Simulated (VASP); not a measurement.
# ScGa3 (Pm-3m) in VASP: further runs, part 2 of 2

VASP 6.6.1. Earlier steps stand in the parts before.

## (3) Single point, PBEsol

This run uses another cell than the first one, of 18.54 Å³/atom, 1.025 times its volume.

Contents of INCAR:

```
SYSTEM = ScGa3
PREC = Accurate
ENCUT = 520
EDIFF = 1E-7
ISMEAR = -1
SIGMA = 0.05
LREAL = .False.
LASPH = .True.
NELM = 100
ALGO = Normal
ISIF = 2
LWAVE = .False.
LCHARG = .False.
GGA = PS
NBANDS = 33
```

Contents of KPOINTS:

```
regular mesh
0
Gamma
  6 6 6
  0 0 0
```

Contents of POSCAR:

```
ScGa3
1.0
    4.2014109010      0.0000000000      0.0000000000
    0.0000000000      4.2014109010      0.0000000000
    0.0000000000      0.0000000000      4.2014109010
Sc Ga
1 3
Direct
    0.0000000000      0.0000000000      0.0000000000
    0.0000000000      0.5000000000      0.5000000000
    0.5000000000      0.0000000000      0.5000000000
    0.5000000000      0.5000000000      0.0000000000
```

Potentials or basis: VASP PAW PBE potentials, release 64 (Sc_sv, Ga_d).

Started as:

```bash
cat potpaw_PBE.64/Sc_sv/POTCAR potpaw_PBE.64/Ga_d/POTCAR > POTCAR
mpirun -np 1 vasp_std > vasp.out
```

OUTCAR:

```text
SYSTEM = ScGa3
   PREC = Accurate
   ENCUT = 520
   EDIFF = 1E-7
   ISMEAR = -1
   LREAL = .False.
   LASPH = .True.
   NELM = 100
   ISIF = 2
   GGA = PS

 ion  position               nearest neighbor table
   1  0.000  0.000  0.000-   2 2.97   3 2.97   4 2.97   2 2.97   3 2.97   2 2.97   4 2.97   2 2.97
                             3 2.97   4 2.97   3 2.97   4 2.97
   2  0.000  0.500  0.500-   1 2.97   1 2.97   1 2.97   1 2.97
   3  0.500  0.000  0.500-   1 2.97   1 2.97   1 2.97   1 2.97
   4  0.500  0.500  0.000-   1 2.97   1 2.97   1 2.97   1 2.97

  LATTYP: Found a simple cubic cell.
 ALAT       =     4.2014109010

  Lattice vectors:

 A1 = (   4.2014109010,   0.0000000000,   0.0000000000)
 A2 = (   0.0000000000,   4.2014109010,   0.0000000000)
 A3 = (   0.0000000000,   0.0000000000,   4.2014109010)

Analysis of symmetry for initial positions (statically):
=====================================================================
 Subroutine PRICEL returns:
 Original cell was already a primitive cell.

[... 164 lines left out ...]
  free energy    TOTEN  =       -18.71312235 eV

  energy without entropy =      -18.70261741  energy(sigma->0) =      -18.70786988

 E-fermi :   5.6329     XC(G=0): -11.2389

 val. band max:        5.6130523182   @ k =   0.3333   0.3333   0.0000
 cond. band min:       5.7506252913   @ k =   0.3333   0.3333   0.0000
 fundamental gap:      0.1375729731
 Fermi energy:         5.6328930622

 k-point     1 :       0.0000    0.0000    0.0000
  band No.  band energies     occupation
      1     -43.7438      2.00000
      2     -22.4867      2.00000
      3     -22.4867      2.00000
      4     -22.4867      2.00000
      5      -9.3602      2.00000
      6      -9.3394      2.00000
[... 709 lines left out ...]
     32       8.9021      0.00000
     33      15.3703      0.00000

------------------------ aborting loop because EDIFF is reached ----------------------------------------

  FORCE on cell =-STRESS in cart. coord.  units (eV):
  Direction    XX          YY          ZZ          XY          YZ          ZX
  --------------------------------------------------------------------------------------
  -------------------------------------------------------------------------------------
  Total       -3.3267387     -3.3267387     -3.3267387      0.0000000      0.0000000      0.0000000
  in kB      -71.8693632    -71.8693632    -71.8693632      0.0000000      0.0000000      0.0000000
  external PRESSURE =     -71.8693632 kB  Pullay stress =       0.0000000 kB

 VOLUME and BASIS-vectors are now :
 -----------------------------------------------------------------------------
  energy-cutoff  :      520.00
  volume of cell :       74.16
      direct lattice vectors                 reciprocal lattice vectors
     4.201410901  0.000000000  0.000000000     0.238015282  0.000000000  0.000000000
     0.000000000  4.201410901  0.000000000     0.000000000  0.238015282  0.000000000
     0.000000000  0.000000000  4.201410901     0.000000000  0.000000000  0.238015282

 POSITION                                       TOTAL-FORCE (eV/Angst)
 -----------------------------------------------------------------------------------
      0.00000      0.00000      0.00000         0.000000      0.000000      0.000000
      0.00000      2.10071      2.10071         0.000000      0.000000      0.000000
      2.10071      0.00000      2.10071         0.000000      0.000000      0.000000
      2.10071      2.10071      0.00000         0.000000      0.000000      0.000000
 -----------------------------------------------------------------------------------
    total drift:                                0.000000     -0.000000     -0.000000

  FREE ENERGIE OF THE ION-ELECTRON SYSTEM (eV)
  ---------------------------------------------------
  free  energy   TOTEN  =       -18.7131223506 eV

  energy  without entropy=      -18.7026174080  energy(sigma->0) =      -18.70786988
```

OSZICAR:

```text
N       E                     dE             d eps       ncg     rms          rms(c)
DAV:   1     0.400324572050E+03    0.40032E+03   -0.23077E+04  1344   0.257E+03
DAV:   2     0.254067212903E+02   -0.37492E+03   -0.36541E+03  1320   0.575E+02
DAV:   3    -0.185560120375E+02   -0.43963E+02   -0.43079E+02  1516   0.169E+02
DAV:   4    -0.200424419491E+02   -0.14864E+01   -0.14718E+01  1757   0.343E+01
DAV:   5    -0.200790811824E+02   -0.36639E-01   -0.36624E-01  1710   0.547E+00    0.747E+00
DAV:   6    -0.188110870662E+02    0.12680E+01   -0.39660E+00  1733   0.151E+01    0.219E+00
DAV:   7    -0.187429793907E+02    0.68108E-01   -0.20891E-01  1698   0.408E+00    0.141E+00
DAV:   8    -0.187142915909E+02    0.28688E-01   -0.68701E-02  1748   0.202E+00    0.275E-01
DAV:   9    -0.187132124153E+02    0.10792E-02   -0.12233E-02  1774   0.119E+00    0.722E-02
DAV:  10    -0.187132015267E+02    0.10889E-04   -0.13201E-03  1893   0.324E-01    0.715E-02
DAV:  11    -0.187131243097E+02    0.77217E-04   -0.51248E-04  1750   0.209E-01    0.137E-02
DAV:  12    -0.187131231460E+02    0.11637E-05   -0.46907E-05  1934   0.584E-02    0.608E-03
DAV:  13    -0.187131224834E+02    0.66253E-06   -0.20405E-06  1749   0.104E-02    0.387E-03
DAV:  14    -0.187131223203E+02    0.16309E-06   -0.87002E-07  1587   0.770E-03    0.492E-04
DAV:  15    -0.187131223506E+02   -0.30261E-07   -0.21075E-08   751   0.127E-03
   1 F= -.18713122E+02 E0= -.18707870E+02  d E =-.105049E-01
```

Run time: 79 s. Hardware: 1 thread of AMD EPYC 7R13, shared host; peak memory 0.16 GiB.

Results:

| Item | Value |
| --- | --- |
| Free energy | -18.7131 eV |
| Pressure | -7.2 GPa |
| Band gap on the k mesh | zero (band 25 reaches 5.87 eV, above the bottom of band 26 at 2.73 eV) |

Levels at points of the mesh, in eV from the Fermi level:
```csv
k point,band 23,band 24,band 25,band 26,band 27,band 28
"(0.00, 0.00, 0.00)",-1.82,-1.82,-1.82,1.58,1.58,1.58
"(0.50, 0.00, 0.00)",-1.51,-1.51,-1.07,1.35,1.35,1.68
"(0.50, 0.50, 0.00)",-4.12,-0.38,-0.38,1.26,1.95,2.04
"(0.50, 0.50, 0.50)",-4.15,-2.90,-2.90,-2.90,1.96,2.29
```

Caveat: the PAW data sets were made with another functional, which shifts forces and pressure a little.
